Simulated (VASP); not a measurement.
## A VASP study of TaS2 (PBEsol): structure first, properties next

Aim: relax TaS2 with PBEsol, compute its properties on that cell and hold them against experiment. The steps: relaxing cell and atoms (PBEsol), single point with fields (PBEsol), bands along the symmetry lines (PBEsol), density of states (PBEsol), volume scan with PBEsol and fit for PBEsol. The start is a cell from a database of measured crystal structures.

Main program and level: VASP 6.6.1; PBEsol; plane waves and PAW (Ta_pv, S).

**What experiment says.**

For TaS2, 1T, CdI2-type (powder of CVT-grown material, x = 0, 300 K), “New Superconductivity in Layered 1T-TaS2-xSex Single Crystals Fabricated by Chemical Vapor Transport” (2013, arxiv:1303.6715) gives, by powder XRD, Rietveld: lattice constant a (a, undistorted subcell) 3.3672 ± 0.0006 Å [average subcell at room temperature, where the crystal is in a charge-density-wave state]; lattice constant c (c, undistorted subcell) 5.902 ± 0.0009 Å [average subcell at room temperature, where the crystal is in a charge-density-wave state].

This is a report of a sequence of runs, with most program output left out.

**1. Starting point**

Before any relaxation, the start is as follows. The structure is trigonal, space group P-3m1 (No. 164). Conventional cell: a = 3.350 Å, b = 3.350 Å, c = 5.860 Å, α = 90.00°, β = 90.00°, γ = 120.00°. Nearest to Ta lie 6 S at 2.43 Å. S has 3 Ta at 2.43 Å nearest. Farther neighbours and most contacts between anions are not listed.

Structure file:

```xyz
3
Lattice="3.3500 0.0000 0.0000 -1.6750 2.9012 0.0000 0.0000 0.0000 5.8600" Properties=species:S:1:pos:R:3 pbc="T T T"
Ta    0.0000    0.0000    0.0000
S     0.0000    1.9341    1.4650
S     1.6750    0.9671    4.3950
```

**2. Relaxing cell and atoms (PBEsol)**

Properties are meant for the cell that this level of theory prefers, so cell and atoms are relaxed first (ISIF = 3) until forces and stress are small; EDIFFG sets the threshold. PBEsol restores the gradient expansion of exchange and is tuned for the cells of solids.

INCAR reads:

```
SYSTEM = TaS2
PREC = Accurate
ENCUT = 400
EDIFF = 1E-06
NELM = 100
ISMEAR = 0
SIGMA = 0.05
LREAL = .FALSE.
ALGO = Normal
GGA = PS
NBANDS = 17
LASPH = .TRUE.
LORBIT = 11
LWAVE = .FALSE.
LCHARG = .FALSE.
KPAR = 2
IBRION = 2
NSW = 60
ISIF = 3
EDIFFG = -0.01
```

POSCAR reads:

```
TaS2
1.0
    3.3500000000      0.0000000000      0.0000000000
   -1.6750000000      2.9011851027      0.0000000000
    0.0000000000      0.0000000000      5.8600000000
Ta S
1 2
Direct
    0.0000000000      0.0000000000      0.0000000000
    0.3333333333      0.6666666667      0.2500000000
    0.6666666667      0.3333333333      0.7500000000
```

KPOINTS reads:

```
Automatic mesh
0
Gamma
9 9 5
0 0 0
```

PAW data sets: Ta_pv and S (PBE family, release 64).

Command:

```
mpirun -np 2 vasp_std
```

The job ended after 82 s (2 MPI ranks of Intel Xeon 6975P-C (Granite Rapids), shared host; peak memory 0.35 GiB).

This run has no spin polarisation. Its electron count is odd, so without a moment it is a metal by construction. The k-mesh is coarse for a metal. The bonds form layers, held to each other by dispersion, which PBEsol lacks, so the spacing between them is unreliable. The PAW data sets were made with PBE, which is usual practice but a small mismatch for other functionals. The run keeps the 12 symmetry operations of its start, so it cannot find a distortion of lower symmetry.

Step by step:

```csv
step,energy less that of the first step (eV),largest force (eV/Å),pressure (GPa),volume (Å³)
1,0.0000,1.0308,4.56,56.95
2,0.0726,1.1446,-9.17,61.51
3,-0.0526,0.1058,-1.52,58.69
4,-0.0527,0.1296,-1.38,58.64
5,-0.0679,0.0243,-0.50,57.83
6,-0.0686,0.0000,-0.26,57.62
7,-0.0686,0.0022,-0.24,57.60
8,-0.0687,0.0752,0.31,57.38
9,-0.0688,0.0387,0.06,57.48
10,-0.0689,0.0399,0.03,57.44
11,-0.0692,0.0454,-0.04,57.30
12,-0.0691,0.0561,-0.11,57.03
13,-0.0693,0.0508,-0.03,57.19
14,-0.0694,0.0386,-0.11,57.15
15,-0.0696,0.0045,-0.27,57.03
16,-0.0695,0.0633,-0.54,56.80
17,-0.0697,0.0213,-0.34,56.94
18,-0.0698,0.0101,-0.19,56.80
19,-0.0699,0.0025,-0.07,56.70
20,-0.0699,0.0130,0.17,56.50
21,-0.0699,0.0027,0.05,56.64
22,-0.0699,0.0003,-0.02,56.67
```

```csv
"conventional cell, symmetrised",before,after,change
a (Å),3.350,3.320,-0.9 %
b (Å),3.350,3.320,-0.9 %
c (Å),5.860,5.936,+1.3 %
volume (Å³/atom),18.98,18.89,-0.5 %
```

The atoms that moved most (Å, as changes of fractional coordinates times the final cell):

```csv
atom,dx,dy,dz,length
S2,0.000,0.000,0.057,0.057
S3,0.000,0.000,-0.057,0.057
```

The relaxed structure:

```cif
data_structure
_symmetry_space_group_name_H-M 'P 1'
_symmetry_Int_Tables_number 1
_cell_length_a 3.3201
_cell_length_b 3.3201
_cell_length_c 5.9361
_cell_angle_alpha 90.000
_cell_angle_beta 90.000
_cell_angle_gamma 120.000
_cell_volume 56.67
loop_
_atom_site_label
_atom_site_type_symbol
_atom_site_fract_x
_atom_site_fract_y
_atom_site_fract_z
_atom_site_occupancy
Ta1 Ta 0.00000 0.00000 0.00000 1
S2 S 0.33333 0.66667 0.25958 1
S3 S 0.66667 0.33333 0.74042 1
```

Numbers from this step:

```
electrons                       : 23
bands                           : 17
irreducible k-points            : 50
symmetry operations             : 12
free energy (TOTEN)             : -24.57 eV
energy at zero smearing         : -24.57 eV
Fermi energy                    : 5.525 eV
pressure                        : -0.01715 GPa
metallic                        : yes
SCF cycles over all ionic steps : 146
```

It ends with forces under 0.001 eV/Å and a pressure of -0.02 GPa. The volume lies -0.5 % from that of the database's start, which holds the thermal and zero-point expansion of its experiment.

**3. Single point with fields (PBEsol)**

The relaxed cell gets a fresh self-consistent run, on a basis set for its own volume, to fix the density and to check the remaining stress.

Changes to INCAR since step 2:

```diff
@@ -14,7 +14,5 @@
 LWAVE = .FALSE.
-LCHARG = .FALSE.
-KPAR = 2
-IBRION = 2
-NSW = 60
-ISIF = 3
-EDIFFG = -0.01
+LCHARG = .TRUE.
+ISIF = 2
+LELF = .TRUE.
+LVHAR = .TRUE.
```

POSCAR reads:

```
TaS2
1.0
    3.3200823128      0.0000000000      0.0000000000
   -1.6600411564      2.8752756255      0.0000000000
    0.0000000000      0.0000000000      5.9360998894
Ta S
1 2
Direct
    0.0000000000      0.0000000000      0.0000000000
    0.3333333333      0.6666666667      0.2595803480
    0.6666666667      0.3333333333      0.7404196520
```

KPOINTS is that of step 2.

Command:

```
mpirun -np 2 vasp_std
```

Run time: 8.6 s. Hardware: 2 MPI ranks; peak memory 0.27 GiB.

This step gave:

- SCF cycles: 14
- bands: 18
- pressure: -0.02843 GPa

Valence electrons inside each PAW sphere by angular momentum. Sphere charges, by row:

```csv
atom,s (e),p (e),d (e),tot (e)
Ta1,0.307,6.223,2.309,8.84
S2,1.35,2.357,0,3.707
S3,1.35,2.357,0,3.707
```

Valence density in the ac plane at fractional y = 0.000, with atoms of Ta within 0.2 Å of it. It is the smooth field of the valence electrons, not physical close to the nuclei.

Ten even steps from '0' (0.0 e/Å³) to '9' (4.4 e/Å³):
```
99752100000012579
87642100000012467
55421000000001245
22210000000000122
11000000000000001
00000001111000000
00000001111000000
00000001111000000
00000000110000000
00000000000000000
00000000000000000
00000000000000000
00000000000000000
00000000000000000
00000000000000000
00000000000000000
00000000000000000
00000000000000000
00000000000000000
00000000000000000
00000000110000000
00000001111000000
00000001111000000
00000001111000000
11000000000000001
22210000000000122
55421000000001245
87642100000012467
99752100000012579
99853100000013589
```
Columns run along a (3.3 Å), rows up along c (5.9 Å). Atoms in or near the plane, at fractional coordinates: Ta at (0.00, 0.00).

ELF in the ac plane at fractional y = 0.000, with atoms of Ta within 0.2 Å of it. It is the smooth field of the valence electrons, not physical close to the nuclei.

Ten even steps from '_' (0.00) to '@' (0.78):
```
____::==++--..::----::..--++==::__
..::==++==::::--++++--::::==++==::
====++++--::--++****++--::--++++==
++++==------++##%%%%##++------==++
----::::--++%%%%@@@@%%%%++--::::--
....::--++##@@@@@@@@@@@@##++--::..
....::==**%%@@@@@@@@@@@@%%**==::..
..::::==**%%@@@@@@@@@@@@%%**==::::
....::--**%%@@@@@@@@@@@@%%**--::..
......--++##%%@@@@@@@@%%##++--....
____..::--**##%%@@@@%%##**--::..__
______..::==++########++==::..____
________....::--====--::....______
______________........____________
__________________________________
______________........____________
________....::--====--::....______
______..::==++########++==::..____
____..::--**##%%@@@@%%##**--::..__
......--++##%%@@@@@@@@%%##++--....
....::--**%%@@@@@@@@@@@@%%**--::..
..::::==**%%@@@@@@@@@@@@%%**==::::
....::==**%%@@@@@@@@@@@@%%**==::..
....::--++##@@@@@@@@@@@@##++--::..
----::::--++%%%%@@@@%%%%++--::::--
++++==------++##%%%%##++------==++
====++++--::--++****++--::--++++==
..::==++==::::--++++--::::==++==::
____::==++--..::----::..--++==::__
____..==++--..::----::..--++==..__
```
Columns run along a (3.3 Å), rows up along c (5.9 Å). Atoms in or near the plane, at fractional coordinates: Ta at (0.00, 0.00).

Electrostatic potential energy in the ac plane at fractional y = 0.000, with atoms of Ta within 0.2 Å of it. With pseudopotentials it is smooth inside the atoms' cores, unlike the true potential.

Values in eV, 24 rows by 14 columns, each cell a mean:
```
-23 -23 -21 -17 -12  -6  -1   0  -2  -7 -13 -18 -22 -23
-22 -21 -18 -15 -10  -4  -1   0  -1  -5 -11 -15 -19 -21
-18 -17 -14 -11  -6  -2  -1   0  -1  -3  -7 -12 -15 -17
-13 -12 -10  -6  -3  -2  -2  -2  -2  -2  -4  -7 -10 -12
 -5  -4  -3  -2  -1  -2  -3  -4  -3  -2  -1  -2  -3  -4
  0   0   1   1   0  -3  -4  -4  -4  -2   0   1   1   0
  2   2   2   2   0  -2  -4  -4  -3  -2   1   2   2   3
  4   4   3   3   1  -1  -2  -3  -2   0   2   3   3   4
  4   4   4   4   3   2   1   0   1   2   3   4   4   4
  5   5   4   4   4   3   3   2   3   3   4   4   5   5
  5   5   5   5   4   4   4   4   4   4   4   5   5   5
  5   5   5   5   4   4   4   4   4   4   5   5   5   5
  5   5   5   5   4   4   4   4   4   4   4   5   5   5
  5   5   5   4   4   3   3   3   3   3   4   4   5   5
  4   4   4   4   3   2   1   1   1   2   3   4   4   4
  4   4   4   3   2   0  -1  -2  -1   0   2   3   4   4
  3   3   3   2   0  -2  -3  -4  -3  -1   1   2   3   3
  0   1   1   1  -1  -2  -4  -5  -4  -2   0   1   1   1
 -4  -3  -2  -1  -1  -3  -3  -4  -3  -2  -1  -1  -2  -4
-11 -10  -8  -5  -3  -2  -2  -2  -2  -2  -3  -5  -8 -10
-17 -16 -14 -11  -6  -2  -1  -1  -1  -3  -7 -11 -14 -16
-21 -20 -18 -14  -9  -4  -1   0  -1  -5 -10 -15 -18 -21
-23 -23 -21 -17 -12  -5  -1   0  -2  -7 -13 -17 -21 -23
-23 -23 -22 -18 -13  -6  -2  -1  -2  -8 -14 -19 -22 -23
```
Columns run along a (3.3 Å; values clipped at the 3rd and 97th percentile), rows up along c (5.9 Å). Atoms in or near the plane, at fractional coordinates: Ta at (0.00, 0.00).

In this run the pressure is -0.03 GPa, small enough to go on.

**4. Bands along the symmetry lines (PBEsol)**

Levels along the symmetry lines show where the bands peak and cross; KPOINTS_OPT computes them in the converged potential.

INCAR reads:

```
SYSTEM = TaS2
PREC = Accurate
ENCUT = 400
EDIFF = 1E-06
NELM = 100
ISMEAR = 0
SIGMA = 0.05
LREAL = .FALSE.
ALGO = Normal
GGA = PS
NBANDS = 24
LASPH = .TRUE.
LORBIT = 11
LWAVE = .FALSE.
LCHARG = .FALSE.
KPAR = 2
```

POSCAR is that of step 3.

KPOINTS is that of step 3.

KPOINTS_OPT reads:

```
Line mode
16
Line-mode
Reciprocal
  0.00000000   0.00000000   0.00000000 GAMMA
  0.50000000   0.00000000   0.00000000 M

  0.50000000   0.00000000   0.00000000 M
  0.33333333   0.33333333   0.00000000 K

  0.33333333   0.33333333   0.00000000 K
  0.00000000   0.00000000   0.00000000 GAMMA

  0.00000000   0.00000000   0.00000000 GAMMA
  0.00000000   0.00000000   0.50000000 A

  0.00000000   0.00000000   0.50000000 A
  0.50000000   0.00000000   0.50000000 L

  0.50000000   0.00000000   0.50000000 L
  0.33333333   0.33333333   0.50000000 H

  0.33333333   0.33333333   0.50000000 H
  0.00000000   0.00000000   0.50000000 A

  0.50000000   0.00000000   0.50000000 L
  0.50000000   0.00000000   0.00000000 M

  0.33333333   0.33333333   0.00000000 K
  0.33333333   0.33333333   0.50000000 H
```

Command:

```
mpirun -np 2 vasp_std
```

Elapsed: 22 s, on 2 MPI ranks; peak memory 0.38 GiB.

Spin-orbit coupling is off here; with elements this heavy it splits and shifts levels by tenths of an eV or more.

This step gave:

- SCF cycles: 13
- bands: 24
- pressure: -0.02845 GPa

Electronic bands along the path, in eV, zero at the Fermi level; # counts the bands kept:

```csv
point,#3,#4,#5,#6,#7,#8,#9,#10
Γ,-3.72,-1.23,-0.46,-0.46,-0.02,0.25,0.25,3.92
0.47 of the way,-3.86,-3.47,-1.82,-1.65,-0.43,1.38,1.66,4.25
M,-4.43,-3.71,-3.41,-1.97,-0.90,2.75,3.34,4.27
0.47 of the way,-4.20,-3.77,-3.58,-3.07,0.38,2.50,2.88,4.17
K,-5.34,-3.69,-3.69,-3.12,1.59,2.13,2.13,4.12
0.47 of the way,-4.77,-3.43,-3.25,-1.94,0.22,1.24,2.53,3.54
Γ,-3.72,-1.23,-0.46,-0.46,-0.02,0.25,0.25,3.92
0.47 of the way,-3.70,-2.41,-0.54,-0.54,0.24,0.24,0.69,4.11
A,-3.68,-3.68,-0.63,-0.63,0.22,0.22,1.09,4.36
0.47 of the way,-3.75,-3.50,-2.41,-1.79,-0.29,1.77,2.13,3.60
L,-4.35,-3.86,-2.11,-1.64,-1.38,2.75,3.34,4.31
0.53 of the way,-4.25,-3.97,-3.37,-2.61,-0.08,2.19,2.67,4.02
H,-5.27,-3.79,-3.47,-3.47,1.34,1.34,1.65,5.25
0.53 of the way,-4.14,-3.08,-3.02,-2.19,0.60,0.77,2.72,3.57
A,-3.68,-3.68,-0.63,-0.63,0.22,0.22,1.09,4.36
jump to L,-4.35,-3.86,-2.11,-1.64,-1.38,2.75,3.34,4.31
0.47 of the way,-4.23,-3.80,-2.78,-1.79,-1.06,2.75,3.33,4.22
M,-4.43,-3.71,-3.41,-1.97,-0.90,2.75,3.34,4.27
jump to K,-5.34,-3.69,-3.69,-3.12,1.59,2.13,2.13,4.12
0.47 of the way,-5.36,-3.60,-3.60,-3.40,1.62,1.73,1.73,4.65
H,-5.27,-3.79,-3.47,-3.47,1.34,1.34,1.65,5.25
```

Of the projections kept (Ta, S), the largest for each band there; the rest of the weight can lie on other orbitals:

```csv
point,#3,#4,#5,#6,#7,#8,#9,#10
Γ,Ta 0.55,S 0.97,S 0.98,S 0.98,Ta 0.85,Ta 0.97,Ta 0.97,Ta 0.54
M,S 0.54,S 0.53,S 0.88,S 0.92,Ta 0.70,Ta 1.00,Ta 0.94,Ta 0.93
K,S 0.64,S 0.69,S 0.69,S 0.87,Ta 0.97,Ta 0.70,Ta 0.70,Ta 0.86
Γ,Ta 0.55,S 0.97,S 0.98,S 0.98,Ta 0.85,Ta 0.97,Ta 0.97,Ta 0.54
A,Ta 0.56,Ta 0.56,S 0.98,S 0.98,Ta 0.97,Ta 0.97,Ta 0.71,Ta 0.52
L,S 0.60,S 0.55,S 0.91,S 0.92,Ta 0.82,Ta 1.00,Ta 0.94,S 0.57
```

There is no gap at this level.

**5. Density of states (PBEsol)**

Here the states are counted by energy and projected on the atoms. The mesh is finer than in the run before.

Changes to INCAR since step 4:

```diff
@@ -5,3 +5,3 @@
 NELM = 100
-ISMEAR = 0
+ISMEAR = -5
 SIGMA = 0.05
@@ -16 +16,2 @@
 KPAR = 2
+NEDOS = 2001
```

POSCAR is that of step 4.

KPOINTS reads:

```
Automatic mesh
0
Gamma
14 14 7
0 0 0
```

Command:

```
mpirun -np 2 vasp_std
```

The job ended after 25 s (2 MPI ranks; peak memory 0.46 GiB).

With tetrahedra the forces and stress of a metal are not exact derivatives of the energy.

This step gave:

| Item | Value |
| --- | --- |
| irreducible k-points | 144 |
| free energy (TOTEN) | -24.58 eV |
| Fermi energy | 5.583 eV |
| pressure | -0.05571 GPa |
| DOS at the Fermi level | 1.609 states/eV/cell |

The density of states has structure finer than the step of the table below, so its rows give means over 1 eV, whole bins alone (the curve runs from -12.0 to 7.88 eV). Peaks (eV: height): total -4.3: 3.79, -3.8: 5.68, -3.7: 5.44, 3.0: 3.66; Ta d -3.7: 1.50, 0.2: 0.983, 3.0: 2.81, 3.9: 1.56; S p -4.3: 1.29, -3.8: 2.14, -3.7: 1.97, -2.4: 1.19; Ta p -5.4: 0.115, -3.9: 0.104, -3.0: 0.0919, 7.5: 0.0849; S s -4.3: 0.0779, -3.8: 0.0801, 3.6: 0.0985, 6.8: 0.142.

States under -12.0 eV and over 7.9 eV are left out. Table of density of states by energy, zero at the Fermi level; means over each step; values in states/eV/cell:

```csv
energy (eV),total,Ta d,S p,Ta p,S s,Ta s
-8,0,0,0,0,0,0
-7,0.357,0.0376,0.102,0.00118,0.00593,0.0310
-6,1.68,0.201,0.507,0.0180,0.0394,0.101
-5,2.11,0.285,0.705,0.0568,0.0401,0.0447
-4,3.70,0.787,1.33,0.0689,0.0594,0.0263
-3,2.18,0.245,0.921,0.0720,0.0352,0.0155
-2,1.70,0.164,0.794,0.0528,0.0187,0.00605
-1,0.673,0.208,0.202,0.00683,0.00684,0.00437
0,1.33,0.646,0.212,0.00603,0.0112,0.00927
1,1.34,0.649,0.261,0.00427,0.00821,0.00425
2,1.59,0.966,0.210,0.00219,0.00870,0.00683
3,1.38,0.999,0.0858,0.00118,0.00616,0.0285
4,2.51,1.11,0.394,0.0120,0.0569,0.0232
5,1.30,0.489,0.153,0.0193,0.0408,0.0456
6,1.44,0.244,0.153,0.0374,0.0727,0.111
7,2.10,0.200,0.285,0.0658,0.121,0.186
```

The finer mesh and the other smearing move the Fermi level by +0.06 eV from the 9×9×5 run, one measure of the sampling error in the zero of the bands above. Of the states within 0.3 eV of the Fermi level, the largest shares in the PAW spheres are Ta d 49 % and S p 15 %. The rest lies in smaller channels or between the spheres.

**6. Volume scan with PBEsol, volume scale 0.94**

An equation of state needs energies on both sides of the minimum, all on one mesh and cutoff.

INCAR reads:

```
SYSTEM = TaS2
PREC = Accurate
ENCUT = 400
EDIFF = 1E-06
NELM = 100
ISMEAR = 0
SIGMA = 0.05
LREAL = .FALSE.
ALGO = Normal
GGA = PS
NBANDS = 17
LASPH = .TRUE.
LORBIT = 11
LWAVE = .FALSE.
LCHARG = .FALSE.
KPAR = 2
ISIF = 2
```

POSCAR reads:

```
TaS2
1.0
    3.2523065134      0.0000000000      0.0000000000
   -1.6261532567      2.8165800615      0.0000000000
    0.0000000000      0.0000000000      5.8149209916
Ta S
1 2
Direct
    0.0000000000      0.0000000000      0.0000000000
    0.3333333333      0.6666666667      0.2595803480
    0.6666666667      0.3333333333      0.7404196520
```

KPOINTS reads:

```
Automatic mesh
0
Gamma
9 9 5
0 0 0
```

Command:

```
mpirun -np 2 vasp_std
```

The job ended after 7.4 s (2 MPI ranks; peak memory 0.32 GiB; 13 s of CPU time).

The scan keeps the cell's shape and the fractional positions fixed.

This step gave:

* SCF cycles: 14
* bands: 17
* irreducible k-points: 50
* free energy (TOTEN): -24.47 eV
* energy at zero smearing: -24.47 eV
* Fermi energy: 6.164 eV
* pressure: 9.715 GPa

Force by atom:

```csv
atom,x (eV/Å),y (eV/Å),z (eV/Å),size
Ta1,0.00,0.00,0.00,0.00
S2,0.00,0.00,1.06,1.06
S3,0.00,0.00,-1.06,1.06
```

The pressure here is 9.72 GPa.

**7. Volume scan with PBEsol, volume scale 0.96**

INCAR is that of step 6.

POSCAR reads:

```
TaS2
1.0
    3.2752108350      0.0000000000      0.0000000000
   -1.6376054175      2.8364157859      0.0000000000
    0.0000000000      0.0000000000      5.8558724887
Ta S
1 2
Direct
    0.0000000000      0.0000000000      0.0000000000
    0.3333333333      0.6666666667      0.2595803480
    0.6666666667      0.3333333333      0.7404196520
```

KPOINTS is that of step 6.

Command:

```
mpirun -np 2 vasp_std
```

Wall time 8 s (2 MPI ranks); peak memory 0.32 GiB; 13 s of CPU time.

Numbers from this step:

* free energy (TOTEN): -24.53 eV
* energy at zero smearing: -24.53 eV
* Fermi energy: 5.943 eV
* pressure: 6.123 GPa

Force by atom:

```csv
atom,x (eV/Å),y (eV/Å),z (eV/Å),size
Ta1,0.000,0.000,0.000,0.000
S2,0.000,0.000,0.683,0.683
S3,0.000,0.000,-0.683,0.683
```

The pressure falls from 9.72 to 6.12 GPa.

The run ends at a pressure of 6.12 GPa, with forces up to 0.68 eV/Å.

**8. Volume scan with PBEsol, volume scale 0.98**

INCAR is that of step 7.

POSCAR reads:

```
TaS2
1.0
    3.2977992098      0.0000000000      0.0000000000
   -1.6488996049      2.8559778922      0.0000000000
    0.0000000000      0.0000000000      5.8962590924
Ta S
1 2
Direct
    0.0000000000      0.0000000000      0.0000000000
    0.3333333333      0.6666666667      0.2595803480
    0.6666666667      0.3333333333      0.7404196520
```

KPOINTS is that of step 7.

Command:

```
mpirun -np 2 vasp_std
```

It took 7.4 s on 2 MPI ranks; peak memory 0.32 GiB; 12 s of CPU time.

The pressure falls from 6.12 to 2.89 GPa.

The run ends at a pressure of 2.89 GPa, with forces up to 0.33 eV/Å.

**9. Volume scan with PBEsol, volume scale 1**

INCAR is that of step 8.

POSCAR reads:

```
TaS2
1.0
    3.3200823128      0.0000000000      0.0000000000
   -1.6600411564      2.8752756255      0.0000000000
    0.0000000000      0.0000000000      5.9360998894
Ta S
1 2
Direct
    0.0000000000      0.0000000000      0.0000000000
    0.3333333333      0.6666666667      0.2595803480
    0.6666666667      0.3333333333      0.7404196520
```

KPOINTS is that of step 8.

Command:

```
mpirun -np 2 vasp_std
```

Elapsed: 7.4 s, on 2 MPI ranks; peak memory 0.32 GiB; 13 s of CPU time.

The pressure falls from 2.89 to -0.03 GPa.

The run ends at a pressure of -0.03 GPa.

**10. Volume scan with PBEsol, volume scale 1.02**

INCAR is that of step 9.

POSCAR reads:

```
TaS2
1.0
    3.3420702537      0.0000000000      0.0000000000
   -1.6710351268      2.8943177409      0.0000000000
    0.0000000000      0.0000000000      5.9754129549
Ta S
1 2
Direct
    0.0000000000      0.0000000000      0.0000000000
    0.3333333333      0.6666666667      0.2595803480
    0.6666666667      0.3333333333      0.7404196520
```

KPOINTS is that of step 9.

Command:

```
mpirun -np 2 vasp_std
```

The job ended after 7.4 s (2 MPI ranks; peak memory 0.33 GiB).

The pressure falls from -0.03 to -2.66 GPa.

The run ends at a pressure of -2.66 GPa, with forces up to 0.31 eV/Å.

**11. Volume scan with PBEsol, volume scale 1.04**

INCAR is that of step 10.

POSCAR reads:

```
TaS2
1.0
    3.3637726167      0.0000000000      0.0000000000
   -1.6818863083      2.9131125386      0.0000000000
    0.0000000000      0.0000000000      6.0142154250
Ta S
1 2
Direct
    0.0000000000      0.0000000000      0.0000000000
    0.3333333333      0.6666666667      0.2595803480
    0.6666666667      0.3333333333      0.7404196520
```

KPOINTS is that of step 10.

Command:

```
mpirun -np 2 vasp_std
```

The job ended after 7.4 s (2 MPI ranks; peak memory 0.32 GiB; 12 s of CPU time).

The pressure falls from -2.66 to -5.02 GPa.

The run ends at a pressure of -5.02 GPa, with forces up to 0.59 eV/Å.

(Part 1 of 2 ends here.)

[Lines on the potential files, build, host, timing and source positions are cut from VASP's logs without a mark.]

[Logs are printed without paths, hosts, clocks, repeated set-up lines and the standing remarks that a program may print on its own settings, such as how far it seeks lower states.]

[Hosts, paths, dates, database ids (printed as entryN), source tags and the programs' standing remarks are cut or masked in the printed files.]

[A measured line is paired with the nearest computed mode of its activity, which favours agreement.]

[In band tables of VASP the shares of atoms and orbitals are scaled to a sum of 1 inside the atoms' spheres.]
